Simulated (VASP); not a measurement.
Here is a VASP 6.6.1 calculation.

INCAR

```
SYSTEM = ZrGeSe
PREC = Accurate
ENCUT = 520
EDIFF = 1E-7
ISMEAR = -1
SIGMA = 0.05
LREAL = .FALSE.
LASPH = .TRUE.
NELM = 80
ALGO = Normal
ISIF = 2
LWAVE = .FALSE.
LCHARG = .FALSE.
GGA = PE
NBANDS = 41
```

The input KPOINTS:

```
Automatic mesh
0
G
  7 7 4
  0 0 0
```

The input POSCAR:

```
ZrGeSe
1.0
    3.6900000000      0.0000000000      0.0000000000
    0.0000000000      3.6900000000      0.0000000000
    0.0000000000      0.0000000000      8.2400000000
Zr Se Ge
2 2 2
Direct
    0.5000000000      0.0000000000      0.7320000000
    0.0000000000      0.5000000000      0.2680000000
    0.5000000000      0.0000000000      0.3820000000
    0.0000000000      0.5000000000      0.6180000000
    0.5000000000      0.5000000000      0.0000000000
    0.0000000000      0.0000000000      0.0000000000
```

Potentials or basis: VASP PAW PBE potentials, release 64 (Zr_sv, Se, Ge_d).

The run is started by

```bash
$ cat potpaw_PBE.64/Zr_sv/POTCAR potpaw_PBE.64/Se/POTCAR potpaw_PBE.64/Ge_d/POTCAR > POTCAR
$ mpirun -np 1 vasp_std > vasp.out
```

Task: Estimate the pressure.

Result: 4.4 GPa.

Task: What does it give for the largest force?

Result: 0.458 eV/Å.

Stress tensor (GPa, compression positive):
```
4.80 0.00 0.00
0.00 4.80 0.00
0.00 0.00 3.73
```

Timing: the PBE single point behind this (6 atoms in its input) took 3 min on one MPI rank of AMD EPYC 7R13 (Zen 3). The host was shared, so the time is rough.
